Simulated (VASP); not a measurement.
## Zr2Ni: pressure against volume scale, fitted and tested on a withheld row

System: Zr2Ni, 4 Zr and 2 Ni in the cell, space group I4/mcm. From the study “Zr2Ni: structure and properties in VASP”.

Method: r2SCAN with rVV10, zero-moment start; plane waves and PAW (Zr_sv, Ni) (VASP 6.6.1). Settings shared by all rows: PAW datasets (Zr_sv, Ni), PAW release PBE 64, 7×7×7 k-mesh, ENCUT 400 eV, ISMEAR 1, SIGMA 0.2 eV. At r2SCAN + rVV10 the magnetic starts gave no state below the non-magnetic one; other levels were not tested for magnetism. Spin-orbit coupling is left out; it would split some degenerate bands. Modes at Γ alone can't show that the crystal is stable at other wave vectors. No search among competing phases was made, and a listed structure need not be the one stable at ambient conditions. All values are for a static lattice at zero temperature.

Computed values, one withheld:

| volume scale | pressure (GPa) |
| --- | --- |
| 0.94 | 8.97 |
| 0.96 | 5.69 |
| 0.98 | 2.68 |
| 1 | -0.04 |
| 1.02 | ? |
| 1.04 | -4.80 |
| 1.06 | -6.85 |

**Question.** Fit the rows given and predict the pressure at volume scale = 1.02.

**Law.** The bulk modulus is B = −dP/d ln V, and it changes with volume, so the pressure is fitted as a parabola in u = ln(V/1). In symbols, P = c0 + c1 u + c2 u², with pressure in GPa.

**Fit.** Least squares on 6 rows gives c0 = -0.048623, c1 = -130.74 and c2 = 241.732.

| volume scale | u | computed | fit | computed − fit |
| --- | --- | --- | --- | --- |
| 0.94 | -0.061875 | 8.97 | 8.966 | 0.004 |
| 0.96 | -0.040822 | 5.69 | 5.691 | -0.001 |
| 0.98 | -0.020203 | 2.68 | 2.691 | -0.011 |
| 1 | 0 | -0.04 | -0.049 | 0.009 |
| 1.04 | 0.039221 | -4.80 | -4.804 | 0.004 |
| 1.06 | 0.058269 | -6.85 | -6.846 | -0.004 |

At V = 1, where u = 0, the slope gives B = −dP/d ln V = 131 GPa. The fit crosses zero pressure at u = -3.7e-4, V = 0.9996.

Shape and fractional positions are held, so this modulus can lie above that of a cell free to relax.

**Prediction.** At volume scale = 1.02, u = 0.019803, so the law predicts -2.543 GPa. The computed value is -2.53 GPa, 0.013 above the prediction (0.5 % of it). The row lies between fitted rows, so this is an interpolation. The miss is 2 times the rms residual of the fit, 0.007.

Measured cost of this study's runs, whether or not they are used above (VASP, SCF, r2SCAN+rVV10, spin-polarised, Zr2Ni, 6 atoms, k-mesh 7×7×7, cutoff 400 eV): 7 runs, 2.1 to 2.9 min each, on 8 MPI ranks of Intel Xeon 6975P-C (Granite Rapids), shared host.

[Hosts, paths, dates, database ids (printed as entryN), source tags and the programs' standing remarks are cut or masked in the printed files.]

[A measured line is paired with the nearest computed mode of its activity, which favours agreement.]

[In band tables of VASP the shares of atoms and orbitals are scaled to a sum of 1 inside the atoms' spheres.]
